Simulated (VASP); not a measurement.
# Hf7InO15 (a cell with a defect) in VASP: a series of runs, part 2 of 2

VASP 6.6.1. Earlier steps stand in the parts before.

## Step 3: Single point, LDA

Input file INCAR:

```
SYSTEM = Hf7InO15
ALGO = Normal
EDIFF = 1E-6
ENCUT = 520
GGA_COMPAT = .False.
ISIF = 2
ISMEAR = -1
LASPH = .True.
LCHARG = .False.
LREAL = .False.
LWAVE = .False.
NBANDS = 104
NELECT = 172.0
NELM = 120
PREC = Accurate
SIGMA = 0.01
```

Input file KPOINTS:

```
Automatic mesh
0
Gamma
  1 1 1
  0.25 0.25 0.25
```

Input file POSCAR:

```
Hf7InO15
1.0
    0.0000000000      5.0697034800      5.1017273300
    5.2943205200      0.0000000000      5.1017273300
    5.2943205200      5.0697034800      0.0000000000
Hf In O
7 1 15
Direct
    0.2400755500      0.0092943200      0.0273518600
    0.2580311500      0.4780364500      1.0000211100
    0.7910985700      0.9771809800      0.5009699500
    0.2109460000      0.0308539200      0.5030858500
    0.7113104900      0.5214554300      0.0018327600
    0.2538327500      0.4910915900      0.4765671200
    0.7477183000      0.9929511400      1.0034949800
    0.7384791000      0.4801726000      0.5397609000
    0.0161395100      0.3509742000      0.0425490200
    0.6247219200      0.7628492300      0.3002638900
    0.3848748900      0.4676080100      0.6813196400
    0.9104048400      0.9862377300      0.1663986500
    0.1156147200      0.3790916300      0.3556338800
    0.6159897800      0.8758215500      0.8647342300
    0.3409562900      0.6530190800      0.1175456400
    0.8611374100      0.1363055100      0.6091302400
    0.1378853900      0.8536116200      0.4093541700
    0.6286388700      0.3539649300      0.9155572100
    0.3769549300      0.1154663900      0.1334099600
    0.8761780500      0.6140433900      0.6371014100
    0.2536913100      0.1283808400      0.6981173400
    0.0678338700      0.7955784700      0.8550846400
    0.5850475500      0.2941676800      0.3483744700
```

Potentials or basis: VASP PAW LDA potentials, release 64 (Hf_pv, In_d, O).

Run with:

```bash
cat potpaw_LDA.64/Hf_pv/POTCAR potpaw_LDA.64/In_d/POTCAR potpaw_LDA.64/O/POTCAR > POTCAR
mpirun -np 1 vasp_std > vasp.out
```

It took 3.9 min on 1 thread of Intel Xeon (Emerald Rapids), shared host; peak memory 0.37 GiB.

It converged, with:

```yaml
Free_energy: -244.9287 eV
Largest_force: 0.732 eV/Å
```

Forces in eV/Å, atoms in the order of the input:
```
Hf   0.121  0.037  0.095
Hf  -0.191 -0.002 -0.051
Hf   0.017  0.227  0.229
Hf   0.207 -0.702  0.030
Hf  -0.252 -0.194 -0.329
Hf  -0.284 -0.011  0.132
Hf   0.080  0.050 -0.216
In   0.054  0.021 -0.071
O    0.057 -0.042  0.185
O   -0.085 -0.011  0.304
O    0.036 -0.108 -0.287
O    0.026  0.024  0.020
O   -0.309  0.337 -0.096
O   -0.069  0.163 -0.041
O    0.099  0.120  0.042
O   -0.116  0.111  0.004
O    0.086 -0.073 -0.072
O    0.156  0.014 -0.006
O    0.036 -0.096 -0.008
O    0.141 -0.003  0.132
O    0.041  0.026 -0.236
O    0.079  0.160  0.089
O    0.072 -0.047  0.150
```

Levels at points of the mesh, in eV from the Fermi level:
```
           k point  band 84  band 85  band 86  band 87  band 88  band 89
(0.25, 0.25, 0.25)    -0.75    -0.54    -0.35     2.96     3.79     4.09
```

Caveat: the cell carries a net charge on a neutralising background, which shifts energy and pressure; the cell is charged against a uniform background, so pressure and absolute levels hang on convention; spin-orbit coupling is left out, which moves the levels of the heavy elements.

## Step 4: Single point, PBE

Input file INCAR:

```
  ALGO = Normal
  EDIFF = 1E-6
  ENCUT = 520
  GGA = PE
  GGA_COMPAT = F
  ISIF = 2
  ISMEAR = -1
  LASPH = T
  LCHARG = T
  LELF = T
  LREAL = F
  LVHAR = T
  LWAVE = F
  NBANDS = 104
  NELECT = 172.0
  NELM = 120
  PREC = Accurate
  SIGMA = 0.01
```

KPOINTS is that of step 3.

Input file POSCAR:

```
Hf7InO15
1.0
    0.0000000000      5.0697034800      5.1017273300
    5.2943205200      0.0000000000      5.1017273300
    5.2943205200      5.0697034800      0.0000000000
Hf In O
7 1 15
Direct
    0.2406436910      0.0036028003      0.0280868187
    0.2637260136      0.4762555173      0.9981848704
    0.7862526069      0.9818595277      0.4937048946
    0.1934658079      0.0420736324      0.5098632949
    0.7132078001      0.5275057054      0.0118369711
    0.2466102344      0.4914274451      0.4768443058
    0.7499214775      0.9922547356      0.9856995572
    0.7285094672      0.4962482659      0.5269840789
    0.0351377313      0.3325624374      0.0314746458
    0.7137495435      0.6718196065      0.1995628462
    0.3875913149      0.4843094576      0.6654416723
    0.8971085350      0.9690323588      0.1733010109
    0.1088484574      0.3847796487      0.3499539182
    0.5964392659      0.8949199361      0.8441400557
    0.3379704857      0.6503622247      0.1211843759
    0.8492681046      0.1424036710      0.6152818497
    0.1310860792      0.8606909549      0.4063928899
    0.6220044241      0.3581855541      0.9142532744
    0.3969299563      0.0822432417      0.1618893141
    0.8627756358      0.6232347896      0.6319774656
    0.2320370597      0.1475116450      0.7008691780
    0.0918356504      0.7999766135      0.8376609204
    0.5773353900      0.2902417488      0.3489868335
```

Potentials or basis: VASP PAW PBE potentials, release 64 (Hf_pv, In_d, O).

Run with:

```bash
cat potpaw_PBE.64/Hf_pv/POTCAR potpaw_PBE.64/In_d/POTCAR potpaw_PBE.64/O/POTCAR > POTCAR
mpirun -np 1 vasp_std > vasp.out
```

Run time: 5.6 min. Hardware: 1 thread of Intel Xeon 8481C, shared host; peak memory 0.47 GiB.

Results (log left out):

| Item | Value |
| --- | --- |
| Free energy | -225.8322 eV |
| Largest force | 0.240 eV/Å |

Forces on the atoms (eV/Å):
```
Hf   0.031  0.042  0.140
Hf  -0.087  0.024  0.073
Hf   0.111  0.092 -0.001
Hf   0.004 -0.234  0.052
Hf  -0.019 -0.048 -0.119
Hf  -0.120  0.044  0.065
Hf  -0.170  0.067  0.052
In   0.025 -0.005 -0.003
O    0.062 -0.032  0.112
O   -0.025 -0.152  0.007
O    0.003 -0.041 -0.211
O    0.051 -0.042 -0.127
O   -0.173  0.122 -0.054
O   -0.057  0.078  0.032
O    0.123 -0.016  0.094
O   -0.066  0.028 -0.120
O    0.008  0.026 -0.083
O    0.105  0.091 -0.098
O    0.063 -0.129  0.043
O    0.049  0.028  0.140
O    0.032  0.020 -0.152
O    0.065  0.073  0.017
O   -0.015 -0.036  0.139
```

Levels at points of the mesh, in eV from the Fermi level:
```tsv
k point	band 84	band 85	band 86	band 87	band 88	band 89
(0.25, 0.25, 0.25)	-0.57	-0.45	-0.31	2.73	4.05	4.28
```

Caveat: the cell carries a net charge on a neutralising background, which shifts energy and pressure; the cell is charged against a uniform background, so pressure and absolute levels hang on convention; spin-orbit coupling is left out, which moves the levels of the heavy elements.

## Step 5: Single point, PBE

Input file INCAR:

```
SYSTEM = Hf7InO15
PREC = Accurate ; ENCUT = 520
EDIFF = 1E-6 ; ISMEAR = -1
SIGMA = 0.01 ; LREAL = .False.
LASPH = .True. ; NELM = 120
ALGO = Normal ; ISIF = 2
LWAVE = .False. ; LCHARG = .True.
GGA = PE ; LELF = .True.
LVHAR = .True. ; NELECT = 172.0
NBANDS = 104 ; GGA_COMPAT = .False.
```

KPOINTS is that of step 4.

Input file POSCAR:

```
Hf7InO15
1.0
    0.0000000000      5.0697034800      5.1017273300
    5.2943205200      0.0000000000      5.1017273300
    5.2943205200      5.0697034800      0.0000000000
Hf In O
7 1 15
Direct
    0.2400755389      0.0092943152      0.0273519360
    0.2580311834      0.4780363790      1.0000210923
    0.7910985138      0.9771810152      0.5009699525
    0.2109460252      0.0308538438      0.5030858732
    0.7113105867      0.5214554145      0.0018326995
    0.2538328212      0.4910915455      0.4765670956
    0.7477182763      0.9929511922      1.0034949919
    0.7384791397      0.4801726223      0.5397609045
    0.0161394670      0.3509742337      0.0425489752
    0.6247219380      0.7628492790      0.3002639154
    0.3848748700      0.4676079694      0.6813196365
    0.9104048189      0.9862377051      0.1663985921
    0.1156147945      0.3790915739      0.3556338711
    0.6159898660      0.8758215358      0.8647342098
    0.3409562394      0.6530190697      0.1175457241
    0.8611374069      0.1363055513      0.6091302388
    0.1378852932      0.8536116397      0.4093542073
    0.6286388905      0.3539649760      0.9155571421
    0.3769549494      0.1154663106      0.1334100079
    0.8761779529      0.6140433992      0.6371014786
    0.2536913797      0.1283807840      0.6981173442
    0.0678337794      0.7955784955      0.8550846948
    0.5850475359      0.2941676220      0.3483745111
```

Run with:

```bash
cat potpaw_PBE.64/Hf_pv/POTCAR potpaw_PBE.64/In_d/POTCAR potpaw_PBE.64/O/POTCAR > POTCAR
mpirun -np 1 vasp_std > vasp.out
```

Run time: 6.7 min. Hardware: 1 thread of Intel Xeon 8481C, shared host; peak memory 0.46 GiB.

It converged, with:

```yaml
Free_energy: -225.0821 eV
Largest_force: 0.345 eV/Å
```

Forces in eV/Å, atoms in the order of the input:
```
Hf   0.050 -0.037  0.110
Hf  -0.095 -0.032  0.004
Hf   0.043  0.001 -0.037
Hf  -0.017 -0.327  0.108
Hf  -0.132 -0.060 -0.255
Hf  -0.178  0.009  0.028
Hf   0.007 -0.033 -0.179
In   0.046 -0.058 -0.031
O    0.112  0.009  0.156
O   -0.040 -0.107  0.164
O   -0.013 -0.056 -0.256
O    0.016  0.047 -0.006
O   -0.189  0.180 -0.060
O   -0.008  0.088  0.008
O    0.070 -0.010  0.069
O   -0.018  0.084 -0.038
O   -0.016  0.061 -0.026
O    0.109  0.043  0.003
O    0.071 -0.002  0.064
O    0.110  0.026  0.136
O    0.024  0.069 -0.197
O    0.022  0.143  0.096
O    0.029 -0.038  0.140
```

Levels at points of the mesh, in eV from the Fermi level:
```csv
k point,band 84,band 85,band 86,band 87,band 88,band 89
"(0.25, 0.25, 0.25)",-0.78,-0.57,-0.39,3.06,3.91,4.22
```

Caveat: the cell carries a net charge on a neutralising background, which shifts energy and pressure; the cell is charged against a uniform background, so pressure and absolute levels hang on convention; spin-orbit coupling is left out, which moves the levels of the heavy elements.
